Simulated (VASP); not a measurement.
# CaAlSiH (P3m1) in VASP: further runs

CaAlSiH is run at these levels: PBEsol; tasks: single point.

Program: VASP 6.6.1. These are calculated values, not measurements. Logs are shortened: lines on timing, memory, paths and dates and some standing lists are left out, and cuts for length are marked.

### 1 The cell of the first run

Symmetry: P3m1, No. 156, trigonal system. Conventional cell: a = 4.207 Å, b = 4.207 Å, c = 4.449 Å, α = 90.00°, β = 90.00°, γ = 120.00°. Within 3.2 Å of Ca (site symmetry 3m) lie 3 H at 2.44 Å and 3 Si at 3.14 Å and 3 Al at 3.18 Å. Al (site symmetry 3m) has 1 H at 1.78 Å and 3 Si at 2.46 Å within 2.5 Å. Si (site symmetry 3m) has 3 Al at 2.46 Å and 6 Ca at 3.14 to 3.46 Å and 6 H at 3.26 to 3.32 Å within 3.5 Å. Within 2.5 Å of H (site symmetry 3m) lie 1 Al at 1.78 Å and 3 Ca at 2.44 Å.

### 2 Single point, PBEsol (in-plane strain +0.02, then relaxed in part)

File INCAR:

```
SYSTEM = CaAlSiH
  PREC = Accurate
  ENCUT = 500
  EDIFF = 1E-6
  ISMEAR = 0
  SIGMA = 0.01
  LREAL = .FALSE.
  LASPH = .TRUE.
  NELM = 120
  ALGO = Normal
  ISIF = 2
  LWAVE = .FALSE.
  LCHARG = .TRUE.
  GGA = PS
  LELF = .TRUE.
  LVHAR = .TRUE.
  NBANDS = 17
  GGA_COMPAT = .FALSE.
```

File KPOINTS:

```
Automatic mesh
0
G
  10 10 8
  0 0 0
```

File POSCAR:

```
CaAlSiH
1.0
    4.2066440600      0.0000000000      0.0000000000
   -2.1033220300      3.6430606207      0.0000000000
    0.0000000000      0.0000000000      4.4493243574
Ca Al Si H
1 1 1 1
Direct
    0.0000000000      0.0000000000      1.0073995332
    0.6666666667      0.3333333333      0.4692775482
    0.3333333333      0.6666666667      0.5598443628
    0.6666666667      0.3333333333      0.0701785558
```

Potentials or basis: VASP PAW PBE potentials, release 64 (Ca_sv, Al, Si, H).

Launch:

```console
$ cat potpaw_PBE.64/Ca_sv/POTCAR potpaw_PBE.64/Al/POTCAR potpaw_PBE.64/Si/POTCAR potpaw_PBE.64/H/POTCAR > POTCAR
$ mpirun -np 1 vasp_std > vasp.out
```

OUTCAR:

```text
SYSTEM = CaAlSiH
   PREC = Accurate
   ENCUT = 500
   EDIFF = 1E-6
   ISMEAR = 0
   LREAL = .FALSE.
   LASPH = .TRUE.
   NELM = 120
   ISIF = 2
   GGA = PS

 ion  position               nearest neighbor table
   1  0.000  0.000  0.007-   3 3.14   3 3.14   3 3.14   2 3.18   2 3.18   2 3.18
   2  0.667  0.333  0.469-   4 1.78   3 2.46   3 2.46   3 2.46   1 3.18   1 3.18   1 3.18
   3  0.333  0.667  0.560-   2 2.46   2 2.46   2 2.46   1 3.14   1 3.14   1 3.14
   4  0.667  0.333  0.070-   2 1.78

  LATTYP: Found a hexagonal cell.
 ALAT       =     4.2066440600
 C/A-ratio  =     1.0576897627

  Lattice vectors:

 A1 = (   4.2066440600,   0.0000000000,   0.0000000000)
 A2 = (  -2.1033220300,   3.6430606207,   0.0000000000)
 A3 = (   0.0000000000,   0.0000000000,   4.4493243574)

Analysis of symmetry for initial positions (statically):
=====================================================================
 Subroutine PRICEL returns:
 Original cell was already a primitive cell.

 Routine SETGRP: Setting up the symmetry group for a
 hexagonal supercell.

 Subroutine GETGRP returns: Found  6 space group operations
 (whereof  6 operations were pure point group operations)
 out of a pool of 24 trial point group operations.

The static configuration has the point symmetry C_3v.

Analysis of symmetry for dynamics (positions and initial velocities):
=====================================================================
 Subroutine PRICEL returns:
 Original cell was already a primitive cell.

 Routine SETGRP: Setting up the symmetry group for a
 hexagonal supercell.

 Subroutine GETGRP returns: Found  6 space group operations
 (whereof  6 operations were pure point group operations)
 out of a pool of 24 trial point group operations.

The dynamic configuration has the point symmetry C_3v.

 Subroutine INISYM returns: Found  6 space group operations
 (whereof  6 operations are pure point group operations),
 and found     1 'primitive' translations

----------------------------------------------------------------------------------------

                                     Primitive cell

  volume of cell :      68.1862

  direct lattice vectors                    reciprocal lattice vectors
     4.206644060  0.000000000  0.000000000     0.237719186  0.137247236  0.000000000
    -2.103322030  3.643060621  0.000000000     0.000000000  0.274494472  0.000000000
     0.000000000  0.000000000  4.449324357     0.000000000  0.000000000  0.224753225

  length of vectors
[... 89 lines left out ...]
   NSW    =      0    number of steps for IOM
   IBRION =     -1    ionic relax: 0-MD 1-quasi-New 2-CG
   NFREE  =      0    steps in history (QN), initial steepest desc. (CG)
   ISIF   =      2    stress and relaxation
   ISYM   =      2    0-nonsym 1-usesym 2-fastsym
   POTIM  = 0.5000    time-step for ionic-motion
   TEBEG  =    0.0;   TEEND  =   0.0 temperature during run
   PSTRESS=    0.0 pullay stress
   NELECT =      18.0000    total number of electrons
   NUPDOWN=      -1.0000    fix difference up-down
   EMIN   =  10.00;   EMAX   =-10.00  energy-range for DOS
   EFERMI =   0.00;   METHOD = LEGACY
   ISMEAR =     0;   SIGMA  =   0.01  broadening in eV -4-tet -1-fermi 0-gaus
   EFERMI_NEDOS =   21; number of points for ismear=-14 and -15
   IALGO  =     38    algorithm
   IMIX   =      4    mixing-type and parameters
     AMIX     =   0.40;   BMIX     =  1.00
     AMIX_MAG =   1.60;   BMIX_MAG =  1.00
  volume/ion in A,a.u.               =      17.05       115.04
  Fermi-wavevector in a.u.,A,eV,Ry     =   1.050188  1.984567 15.005786  1.102894
  Thomas-Fermi vector in A             =   2.185181
   LORBIT       =      0    0 simple, 1 ext, 2 COOP (PROOUT), +10 PAW based schemes
   GGA     = PS    functional components
   LHFCALC =     F    Hartree Fock is set to
   AEXX    =    0.0000 exact exchange contribution
   IVDW    =     0    specifies the selected vdW correction
   LEPSILON=     F    determine dielectric tensor
   LRPA    =     F    only Hartree local field effects (RPA)
 non-spin polarized calculation
 Gauss-broadening in eV      SIGMA  =   0.01
  energy-cutoff  :      500.00
  volume of cell :       68.19
 maximum number of plane-waves:      1768
 NGX is ok and might be reduce to    32
   NGX = 15   NGY = 15   NGZ = 17

 number of electron      17.9999997 magnetization

 Free energy of the ion-electron system (eV)
  ---------------------------------------------------
  ext. energy  EPLUGINS =         0.00000000
  ---------------------------------------------------
  free energy    TOTEN  =       -16.90003682 eV

  energy without entropy =      -16.90003682  energy(sigma->0) =      -16.90003682

 E-fermi :   5.2701     XC(G=0):  -9.6307

 val. band max:        5.2408989199   @ k =   0.0000   0.0000   0.5000
 cond. band min:       5.3021442601   @ k =   0.5000   0.0000   0.2500
 fundamental gap:      0.0612453402
 Fermi energy:         5.2701266997

 k-point     1 :       0.0000    0.0000    0.0000
  band No.  band energies     occupation
      1     -35.7819      2.00000
      2     -16.9432      2.00000
      3     -16.8485      2.00000
      4     -16.8485      2.00000
      5      -4.9968      2.00000
      6       0.8396      2.00000
[... 457 lines left out ...]
      4     -16.8640      2.00000
      5      -2.9728      2.00000
      6      -1.7585      2.00000
[... 9 lines left out ...]
     16      11.2945      0.00000
     17      11.7752      0.00000

 [... further k-points ...]

------------------------ aborting loop because EDIFF is reached ----------------------------------------

  FORCE on cell =-STRESS in cart. coord.  units (eV):
  Direction    XX          YY          ZZ          XY          YZ          ZX
  --------------------------------------------------------------------------------------
  -------------------------------------------------------------------------------------
  Total       -1.3819409     -1.3819409      0.0318950     -0.0000000      0.0000000      0.0000000
  in kB      -32.4716100    -32.4716100      0.7494395     -0.0000000      0.0000000      0.0000000
  external PRESSURE =     -21.3979268 kB  Pullay stress =       0.0000000 kB

 VOLUME and BASIS-vectors are now :
 -----------------------------------------------------------------------------
  energy-cutoff  :      500.00
  volume of cell :       68.19
      direct lattice vectors                 reciprocal lattice vectors
     4.206644060  0.000000000  0.000000000     0.237719186  0.137247236  0.000000000
    -2.103322030  3.643060621  0.000000000     0.000000000  0.274494472  0.000000000
     0.000000000  0.000000000  4.449324357     0.000000000  0.000000000  0.224753225

 POSITION                                       TOTAL-FORCE (eV/Angst)
 -----------------------------------------------------------------------------------
      0.00000      0.00000      0.03292        -0.000000      0.000000      0.000672
      2.10332      1.21435      2.08797        -0.000000      0.000000      0.002131
     -0.00000      2.42871      2.49093         0.000000      0.000000     -0.001934
      2.10332      1.21435      0.31225         0.000000     -0.000000     -0.000869
 -----------------------------------------------------------------------------------
    total drift:                               -0.000000      0.000000      0.000580

  FREE ENERGIE OF THE ION-ELECTRON SYSTEM (eV)
  ---------------------------------------------------
  free  energy   TOTEN  =       -16.9000368204 eV

  energy  without entropy=      -16.9000368176  energy(sigma->0) =      -16.90003682
```

stdout:

```text
POSCAR found type information on POSCAR CaAlSiH
 POSCAR found :  4 types and       4 ions
 scaLAPACK will be used
 -----------------------------------------------------------------------------
|                                                                             |
|                                                                             |
|     You enforced a specific xc type in the INCAR file but a different       |
|     I HOPE YOU KNOW WHAT YOU ARE DOING!                                     |
|                                                                             |
 -----------------------------------------------------------------------------

 LDA part: xc-table for (Slater+PW92), standard interpolation
 POSCAR, INCAR and KPOINTS ok, starting setup
 FFT: planning ... GRIDC
 FFT: planning ... GRID_SOFT
 FFT: planning ... GRID
 WAVECAR not read
 entering main loop
```

Wall time 2.2 min (1 thread of Intel Xeon (Emerald Rapids), shared host); peak memory 0.26 GiB.

Results:

- Free energy: -16.9000 eV
- Pressure: -2.1 GPa
- Band gap on the k mesh: 0.06 eV (least direct gap 0.92 eV)

Forces in eV/Å, atoms in the order of the input:
```
Ca   0.000  0.000  0.001
Al   0.000  0.000  0.002
Si   0.000  0.000 -0.002
H    0.000  0.000 -0.001
```

Levels at points of the mesh, in eV from the valence-band top:
```tsv
k point	band 6	band 7	band 8	band 9	band 10	band 11	band 12	band 13
(0.00, 0.00, 0.00)	-4.40	-1.76	-1.43	-1.43	0.90	2.09	2.09	3.31
(0.50, 0.00, 0.00)	-7.09	-3.16	-2.30	-0.98	0.21	1.89	2.45	2.50
(0.00, 0.00, 0.50)	-6.70	-0.86	-0.86	0.00	0.92	0.92	1.68	1.89
(0.50, 0.00, 0.50)	-6.12	-5.07	-2.48	-2.38	0.65	2.81	3.65	4.18
```

Caveat: the cell differs from its parent crystal (in-plane strain +0.02, then relaxed in part); the PAW data sets were made with another functional, which shifts forces and pressure a little. A k mesh can miss the band edges.

[end of part 1 of 2]
